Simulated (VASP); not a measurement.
# Rb2MnF5 (a cell with a defect) in VASP: single point with PBEsol+U

Aim: the single point of Rb2MnF5 (a cell with a defect) with PBEsol+U.

Program: VASP 6.6.1. These are calculated values, not measurements. Logs are shortened: lines on timing, memory, paths and dates and some standing lists are left out, and cuts for length are marked.

**1. The cell of the first run**

The cell holds a defect, 48 atoms: a = 8.513 Å, b = 8.513 Å, c = 12.534 Å, α = 90.00°, β = 90.00°, γ = 90.00°.

**2. Single point, PBEsol+U, collinear spin, ferromagnetic start**

INCAR reads:

```
SYSTEM = Rb2MnF5
ALGO = Normal ; EDIFF = 1E-6
ENCUT = 520 ; GGA = PS
ISIF = 2 ; ISMEAR = -1
ISPIN = 2 ; LASPH = .True.
LCHARG = .True. ; LDAU = .True.
LDAUJ = 0 0 0 ; LDAUL = -1 2 -1
LDAUPRINT = 1 ; LDAUTYPE = 2
LDAUU = 0 4 0 ; LELF = .True.
LMAXMIX = 4 ; LORBIT = 11
LREAL = Auto ; LVHAR = .True.
LWAVE = .False. ; MAGMOM = 0 0 0 0 0 0 0 0 0 0 0 0 4 4 4 4 4 5 0 0 0 0 0 0 0 0 0 0 0 0 0 0 0 0 0 0 0 0 0 0 0 0 0 0 0 0 0 0
NBANDS = 232 ; NELECT = 397.0
NELM = 150 ; NUPDOWN = 25.0
PREC = Accurate ; SIGMA = 0.01
```

KPOINTS reads:

```
k-points
0
Gamma
  1 1 1
  0 0 0
```

POSCAR reads:

```
Rb2MnF5
1.0
    6.0194888600      6.0194888600      0.0000000000
   -6.0194888600      6.0194888600      0.0000000000
    0.0000000000      0.0000000000     12.5338712700
Rb Mn F
12 6 30
Direct
    0.2504290000      0.2501600000      0.1683200000
    0.7503270000      0.7500150000      0.1683440000
    0.2504140000      0.7501520000      0.1683160000
    0.7502770000      0.2502510000      0.1683500000
    0.2545490000      0.2546470000      0.5080290000
    0.7457080000      0.7457390000      0.5079980000
    0.2545830000      0.7458720000      0.5080170000
    0.7456770000      0.2547150000      0.5080110000
    0.2536630000      0.2541370000      0.8248200000
    0.7460470000      0.7464820000      0.8247840000
    0.2536850000      0.7463860000      0.8248260000
    0.7460360000      0.2540000000      0.8247780000
    0.0000530000      0.0002050000     -0.0001910000
    0.5001300000      0.5001460000      0.0007090000
    0.0004750000      0.0002020000      0.3343910000
    0.5003330000      0.5001380000      0.3333350000
   -0.0001270000      0.0002060000      0.6669490000
    0.4999280000      0.5003050000      0.6671040000
    0.0010950000      0.0003820000      0.1670260000
    0.5007600000      0.4996090000      0.1667230000
    0.2801840000      0.5001470000      0.0023880000
    0.7803090000      0.0001570000      0.0018870000
    0.0001230000      0.7804560000      0.0013040000
    0.5001410000      0.2802000000      0.0017950000
    0.2198030000      0.0002240000      0.0005870000
    0.7200690000      0.5001620000      0.0016890000
    0.0000560000      0.2199550000      0.0011640000
    0.5001290000      0.7200850000      0.0022830000
    0.0005390000      0.0001240000      0.5001880000
    0.5001750000      0.5004670000      0.4983920000
    0.2773170000      0.5001650000      0.3316280000
    0.7807090000      0.0001810000      0.3325730000
    0.0004400000      0.7804270000      0.3326490000
    0.5003180000      0.2771070000      0.3320120000
    0.2202600000      0.0001940000      0.3328700000
    0.7233730000      0.5001340000      0.3319400000
    0.0004260000      0.2199780000      0.3327860000
    0.5003510000      0.7231610000      0.3315560000
   -0.0012880000      0.0001220000      0.8339350000
    0.4994480000      0.5005180000      0.8360330000
    0.2585360000      0.5002760000      0.6671540000
    0.7801100000      0.0002080000      0.6667510000
   -0.0000760000      0.7804450000      0.6671930000
    0.4999370000      0.2589230000      0.6673380000
    0.2196280000      0.0002340000      0.6676380000
    0.7413110000      0.5002440000      0.6674970000
   -0.0001020000      0.2199660000      0.6671940000
    0.4999680000      0.7416980000      0.6673140000
```

Potentials or basis: VASP PAW PBE potentials, release 64 (Rb_sv, Mn_pv, F).

On the command line:

```console
$ cat potpaw_PBE.64/Rb_sv/POTCAR potpaw_PBE.64/Mn_pv/POTCAR potpaw_PBE.64/F/POTCAR > POTCAR
$ mpirun -np 1 vasp_gam > vasp.out
```

OUTCAR:

```text
SYSTEM = Rb2MnF5
   EDIFF = 1E-6
   ENCUT = 520
   GGA = PS
   ISIF = 2
   ISMEAR = -1
   ISPIN = 2
   LASPH = .True.
   LORBIT = 11
   LREAL = Auto
   NELECT = 397.0
   NELM = 150
   NUPDOWN = 25.0
   PREC = Accurate

 ion  position               nearest neighbor table
   1  0.250  0.250  0.168-  31 2.96  34 2.96  37 2.97  35 2.97  21 2.99  24 2.99  27 3.00  25 3.00
                            19 3.00  20 3.01  16 3.65  15 3.66  14 3.67  13 3.68   4 4.26   3 4.26
   2  0.750  0.750  0.168-  38 2.96  36 2.96  32 2.97  33 2.97  28 2.99  22 2.99  26 2.99  23 3.00
                            20 3.01  19 3.02  16 3.65  15 3.66  14 3.67  13 3.68   4 4.25   3 4.26
   3  0.250  0.750  0.168-  38 2.96  31 2.96  33 2.97  35 2.97  28 2.99  21 2.99  23 3.00  25 3.00
                            19 3.01  20 3.02  16 3.65  15 3.66  14 3.67  13 3.68   2 4.26   1 4.26
   4  0.750  0.250  0.168-  36 2.96  34 2.96  32 2.97  37 2.97  22 2.99  26 2.99  24 2.99  27 3.00
                            20 3.00  19 3.01  16 3.65  15 3.66  14 3.67  13 3.68   2 4.25   1 4.26
   5  0.255  0.255  0.508-  41 2.89  44 2.89  30 2.96  47 2.96  45 2.96  34 3.05  31 3.05  29 3.06
                            37 3.10  35 3.10  18 3.57  17 3.66  16 3.68  15 3.76   9 3.97   8 4.18
   6  0.746  0.746  0.508-  48 2.89  46 2.89  42 2.96  30 2.96  43 2.96  36 3.05  38 3.05  29 3.07
                            32 3.10  33 3.10  18 3.57  17 3.65  16 3.68  15 3.76  10 3.97   8 4.18
   7  0.255  0.746  0.508-  41 2.89  48 2.89  30 2.96  43 2.96  45 2.96  31 3.05  38 3.05  29 3.06
                            35 3.10  33 3.10  18 3.56  17 3.65  16 3.68  15 3.76  11 3.97   6 4.18
   8  0.746  0.255  0.508-  44 2.89  46 2.89  42 2.96  47 2.96  30 2.96  34 3.04  36 3.04  29 3.07
                            37 3.10  32 3.10  18 3.57  17 3.65  16 3.68  15 3.76  12 3.97   6 4.18
   9  0.254  0.254  0.825-  44 2.88  41 2.88  45 2.94  47 2.94  40 2.97  24 3.06  21 3.06  39 3.07
[... 35 lines left out ...]
  35  0.220  0.000  0.333-  15 1.87   1 2.97   3 2.97   7 3.10   5 3.10
  36  0.723  0.500  0.332-  16 1.90   4 2.96   2 2.96   8 3.04   6 3.05
  37  0.000  0.220  0.333-  15 1.87   1 2.97   4 2.97   5 3.10   8 3.10
  38  0.500  0.723  0.332-  16 1.90   2 2.96   3 2.96   6 3.05   7 3.05
  39  0.999  0.000  0.834-  13 2.08  17 2.09  10 3.05  12 3.05  11 3.06   9 3.07
  40  0.499  0.501  0.836-  14 2.06  18 2.12  11 2.96   9 2.97  10 2.97  12 2.97
  41  0.259  0.500  0.667-  18 2.05  11 2.88   9 2.88   7 2.89   5 2.89
  42  0.780  0.000  0.667-  17 1.87  10 2.94  12 2.95   6 2.96   8 2.96
  43  1.000  0.780  0.667-  17 1.87  11 2.94  10 2.94   6 2.96   7 2.96
  44  0.500  0.259  0.667-  18 2.05  12 2.88   9 2.88   5 2.89   8 2.89
  45  0.220  0.000  0.668-  17 1.87  11 2.94   9 2.94   7 2.96   5 2.96
  46  0.741  0.500  0.667-  18 2.05  12 2.88  10 2.88   6 2.89   8 2.89
  47  1.000  0.220  0.667-  17 1.87   9 2.94  12 2.94   8 2.96   5 2.96
  48  0.500  0.742  0.667-  18 2.05  10 2.88  11 2.88   7 2.89   6 2.89

  LATTYP: Found a simple tetragonal cell.
 ALAT       =     8.5128427844
 C/A-ratio  =     1.4723484960

  Lattice vectors:

 A1 = (   6.0194888600,   6.0194888600,   0.0000000000)
 A2 = (  -6.0194888600,   6.0194888600,   0.0000000000)
 A3 = (   0.0000000000,   0.0000000000,  12.5338712700)

Analysis of symmetry for initial positions (statically):
=====================================================================
 Subroutine PRICEL returns:
 Original cell was already a primitive cell.

 Routine SETGRP: Setting up the symmetry group for a
 simple tetragonal supercell.

 Subroutine GETGRP returns: Found  1 space group operations
 (whereof  1 operations were pure point group operations)
 out of a pool of 16 trial point group operations.

The static configuration has the point symmetry C_1 .

Analysis of symmetry for dynamics (positions and initial velocities):
=====================================================================
 Subroutine PRICEL returns:
 Original cell was already a primitive cell.

 Routine SETGRP: Setting up the symmetry group for a
 simple tetragonal supercell.

 Subroutine GETGRP returns: Found  1 space group operations
 (whereof  1 operations were pure point group operations)
 out of a pool of 16 trial point group operations.

The dynamic configuration has the point symmetry C_1 .
[... 212 lines left out ...]
   AEXX    =    0.0000 exact exchange contribution
   IVDW    =     0    specifies the selected vdW correction
   LEPSILON=     F    determine dielectric tensor
   LRPA    =     F    only Hartree local field effects (RPA)
 spin polarized calculation
  energy-cutoff  :      520.00
  volume of cell :      908.31
 maximum number of plane-waves:     12272
 NGX is ok and might be reduce to    64
   NGX = 31   NGY = 31   NGZ = 47

atom =  13  type =  2  l = 2

 onsite density matrix

spin component  1
[... 182 lines left out ...]
  o =  0.0192  v =  0.0000  0.0000  0.0000  0.0000  0.0000 -0.0010  0.6603  0.0021  0.7510 -0.0001      0.0000  0.0000  0.0000  0.0000  0.0000  0.0000  0.0000  0.0000  0.0000  0.0000
  o =  0.0192  v =  0.0000  0.0000  0.0000  0.0000  0.0000  0.0001 -0.7510  0.0000  0.6603 -0.0006      0.0000  0.0000  0.0000  0.0000  0.0000  0.0000  0.0000  0.0000  0.0000  0.0000
  o =  0.0239  v =  0.0000  0.0000  0.0000  0.0000  0.0000  0.0001  0.0004 -0.0000 -0.0005 -1.0000      0.0000  0.0000  0.0000  0.0000  0.0000  0.0000  0.0000  0.0000  0.0000  0.0000
  o =  0.0662  v =  0.0000  0.0000  0.0000  0.0000  0.0000  0.0000 -0.0014  1.0000 -0.0016 -0.0000      0.0000  0.0000  0.0000  0.0000  0.0000  0.0000  0.0000  0.0000  0.0000  0.0000
  o =  0.0930  v =  0.0000  0.0000  0.0000  0.0000  0.0000 -1.0000 -0.0008  0.0000 -0.0007 -0.0001      0.0000  0.0000  0.0000  0.0000  0.0000  0.0000  0.0000  0.0000  0.0000  0.0000
  o =  0.9301  v =  1.0000  0.0010 -0.0000  0.0008  0.0001  0.0000  0.0000  0.0000  0.0000  0.0000      0.0000  0.0000  0.0000  0.0000  0.0000  0.0000  0.0000  0.0000  0.0000  0.0000
  o =  0.9463  v = -0.0008  0.9871  0.0013 -0.1601 -0.0009  0.0000  0.0000  0.0000  0.0000  0.0000      0.0000  0.0000  0.0000  0.0000  0.0000  0.0000  0.0000  0.0000  0.0000  0.0000
  o =  0.9463  v =  0.0010 -0.1601 -0.0021 -0.9871 -0.0006  0.0000  0.0000  0.0000  0.0000  0.0000      0.0000  0.0000  0.0000  0.0000  0.0000  0.0000  0.0000  0.0000  0.0000  0.0000
  o =  0.9494  v = -0.0001  0.0008  0.0000 -0.0008  1.0000  0.0000  0.0000  0.0000  0.0000  0.0000      0.0000  0.0000  0.0000  0.0000  0.0000  0.0000  0.0000  0.0000  0.0000  0.0000
  o =  0.9862  v =  0.0000 -0.0016  1.0000 -0.0018 -0.0000  0.0000  0.0000  0.0000  0.0000  0.0000      0.0000  0.0000  0.0000  0.0000  0.0000  0.0000  0.0000  0.0000  0.0000  0.0000

 number of electron     396.9999762 magnetization      24.9999997

 Free energy of the ion-electron system (eV)
  ---------------------------------------------------
  ext. energy  EPLUGINS =         0.00000000
  ---------------------------------------------------
  free energy    TOTEN  =      -246.28754926 eV

  energy without entropy =     -246.28323504  energy(sigma->0) =     -246.28539215

 E-fermi :  -1.7044     XC(G=0):  -8.4199

 val. band max:        0.6054603317   @ k =   0.0000   0.0000   0.0000
 cond. band min:       0.6619699176   @ k =   0.0000   0.0000   0.0000
 fundamental gap:      0.0565095859
 Fermi energy:         0.6337151246

 spin component 1

 k-point     1 :       0.0000    0.0000    0.0000
  band No.  band energies     occupation
      1     -50.9850      1.00000
      2     -50.9850      1.00000
      3     -50.9667      1.00000
      4     -50.9666      1.00000
      5     -50.9596      1.00000
      6     -50.9596      1.00000
[... 202 lines left out ...]
    209      -0.8338      1.00000
    210       0.0270      1.00000
 Fermi energy:        -1.7044166957

 spin component 2

 k-point     1 :       0.0000    0.0000    0.0000
  band No.  band energies     occupation
      1     -47.0379      1.00000
      2     -47.0379      1.00000
      3     -47.0334      1.00000
      4     -47.0334      1.00000
      5     -47.0204      1.00000
      6     -47.0204      1.00000
[... 202 lines left out ...]
    209       4.0353      0.00000
    210       4.5183      0.00000
 [bands above 210 left out]

------------------------ aborting loop because EDIFF is reached ----------------------------------------

  FORCE on cell =-STRESS in cart. coord.  units (eV):
  Direction    XX          YY          ZZ          XY          YZ          ZX
  --------------------------------------------------------------------------------------
  -------------------------------------------------------------------------------------
  Total        6.3627499      6.3611532      0.3532159     -0.0005348      0.0028363      0.0070708
  in kB       11.2233105     11.2204941      0.6230407     -0.0009433      0.0050029      0.0124722
  external PRESSURE =       7.6889484 kB  Pullay stress =       0.0000000 kB

 VOLUME and BASIS-vectors are now :
 -----------------------------------------------------------------------------
  energy-cutoff  :      520.00
  volume of cell :      908.31
      direct lattice vectors                 reciprocal lattice vectors
     6.019488860  6.019488860  0.000000000     0.083063531  0.083063531  0.000000000
    -6.019488860  6.019488860  0.000000000    -0.083063531  0.083063531  0.000000000
     0.000000000  0.000000000 12.533871270     0.000000000  0.000000000  0.079783810

 POSITION                                       TOTAL-FORCE (eV/Angst)
 -----------------------------------------------------------------------------------
      0.00162      3.01329      2.10970         0.000041     -0.022063     -0.031913
      0.00188      9.03129      2.11000         0.000032      0.022440     -0.032018
     -3.00817      6.02290      2.10965        -0.022229      0.000135     -0.031970
      3.00990      6.02267      2.11008         0.022205      0.000163     -0.031970
     -0.00059      3.06510      6.36757         0.000029     -0.013461      0.061446
     -0.00019      8.97775      6.36718        -0.000001      0.013653      0.061420
[... 40 lines left out ...]
      4.69479      7.34296      8.36252        -0.113669      0.114047     -0.018975
     -1.45509      7.47419      8.36403        -0.034364      0.034103     -0.018415
 -----------------------------------------------------------------------------------
    total drift:                                0.001269     -0.011340     -0.028494

  FREE ENERGIE OF THE ION-ELECTRON SYSTEM (eV)
  ---------------------------------------------------
  free  energy   TOTEN  =      -246.2875492609 eV

  energy  without entropy=     -246.2832350358  energy(sigma->0) =     -246.28539215

 total charge

# of ion       s       p       d       tot
------------------------------------------
    1        1.934   5.362   0.019   7.314
    2        1.934   5.362   0.019   7.314
    3        1.934   5.362   0.019   7.314
    4        1.934   5.362   0.019   7.314
    5        1.934   5.361   0.020   7.315
    6        1.934   5.361   0.020   7.315
[... 40 lines left out ...]
   47        1.735   4.345   0.000   6.080
   48        1.731   4.340   0.000   6.071
--------------------------------------------------
tot         76.840 232.613  29.240 338.692

 magnetization (x)

# of ion       s       p       d       tot
------------------------------------------
    1        0.000  -0.000   0.000   0.000
    2        0.000  -0.000   0.000   0.000
    3        0.000  -0.000   0.000   0.000
    4        0.000  -0.000   0.000   0.000
    5        0.000   0.000   0.000   0.000
    6        0.000   0.000   0.000   0.000
[... 40 lines left out ...]
   47        0.001  -0.002   0.000  -0.002
   48        0.002   0.015   0.000   0.017
--------------------------------------------------
tot          0.211   0.602  23.464  24.277
```

Run time: 13 min. Hardware: 1 thread of Intel Xeon Platinum 8375C at 2.90GHz (Ice Lake), shared host; peak memory 1.1 GiB.

Results:

```
Free energy                                           : -246.2875 eV
Largest force                                         : 0.219 eV/Å
Net moment                                            : 25.00 μB per cell
Site moments                                          : Rb +0.00; Mn +3.82, +3.81, +3.88, +3.87, +4.58 (each value once); F +0.08, -0.00, +0.07, +0.02 (each value once) μB
Valence electrons inside the program's atomic spheres : Rb 7.31, 7.32 (each value once); Mn 11.44, 11.39, 11.46, 11.36 (each value once); F 6.10, 6.08, 6.07 (each value once)
```

Forces in eV/Å, atoms in the order of the input:
```
Rb   0.000 -0.022 -0.032
Rb   0.000  0.022 -0.032
Rb  -0.022  0.000 -0.032
Rb   0.022  0.000 -0.032
Rb   0.000 -0.013  0.061
Rb   0.000  0.014  0.061
Rb  -0.013  0.000  0.061
Rb   0.014  0.000  0.062
Rb   0.000  0.007 -0.025
Rb   0.000 -0.006 -0.025
Rb   0.007  0.000 -0.025
Rb  -0.006  0.000 -0.025
Mn  -0.001  0.000 -0.063
Mn   0.000 -0.002 -0.114
Mn   0.000  0.000  0.037
Mn   0.000  0.000  0.049
Mn   0.000  0.000  0.030
Mn   0.000  0.000  0.050
F   -0.001 -0.003  0.018
F   -0.004  0.000  0.121
F   -0.076 -0.075  0.027
F   -0.081 -0.081  0.022
F    0.081 -0.081  0.019
F    0.077 -0.077  0.027
F    0.079  0.079  0.017
F    0.077  0.077  0.026
F   -0.080  0.080  0.020
F   -0.076  0.076  0.026
F   -0.002 -0.002 -0.064
F   -0.001  0.002 -0.219
F    0.128  0.130 -0.009
F   -0.088 -0.087  0.000
F    0.087 -0.088 -0.001
F   -0.128  0.130 -0.008
F    0.085  0.086 -0.003
F   -0.131 -0.129 -0.008
F   -0.087  0.087 -0.001
F    0.129 -0.127 -0.009
F    0.002  0.001  0.038
F    0.002  0.000  0.105
F   -0.034 -0.034 -0.019
F   -0.113 -0.112 -0.016
F    0.114 -0.114 -0.020
F    0.036 -0.036 -0.019
F    0.115  0.115 -0.019
F    0.035  0.035 -0.019
F   -0.114  0.114 -0.019
F   -0.034  0.034 -0.018
```

Eigenvalues of the final occupation matrices:
```csv
site,spin,trace,eigenvalues
site 13 d,1,4.30,0.40 0.96 0.96 0.97 1.00
site 13 d,2,0.53,0.05 0.05 0.07 0.12 0.24
site 14 d,1,4.30,0.40 0.96 0.96 0.97 1.01
site 14 d,2,0.54,0.05 0.05 0.07 0.13 0.24
site 15 d,1,4.30,0.40 0.96 0.96 0.97 1.00
site 15 d,2,0.53,0.05 0.05 0.07 0.12 0.24
site 16 d,1,4.32,0.43 0.96 0.96 0.97 1.00
site 16 d,2,0.49,0.04 0.04 0.06 0.12 0.22
site 17 d,1,4.34,0.44 0.96 0.96 0.97 1.00
site 17 d,2,0.52,0.05 0.05 0.07 0.12 0.24
site 18 d,1,4.76,0.93 0.95 0.95 0.95 0.99
site 18 d,2,0.22,0.02 0.02 0.02 0.07 0.09
```

Caveat: the k points lie up to 0.74 Å⁻¹ apart; the cell carries a net charge on a neutralising background, which shifts energy and pressure; the cell is charged against a uniform background, so pressure and absolute levels hang on convention; the PAW data sets were made with another functional, which shifts forces and pressure a little; the total moment is fixed, so each spin has its own Fermi level and the state may be an excited one; the run started ferromagnetic, and an antiferromagnetic order may lie lower in energy. The state reached can hang on the start; a lower one may exist.
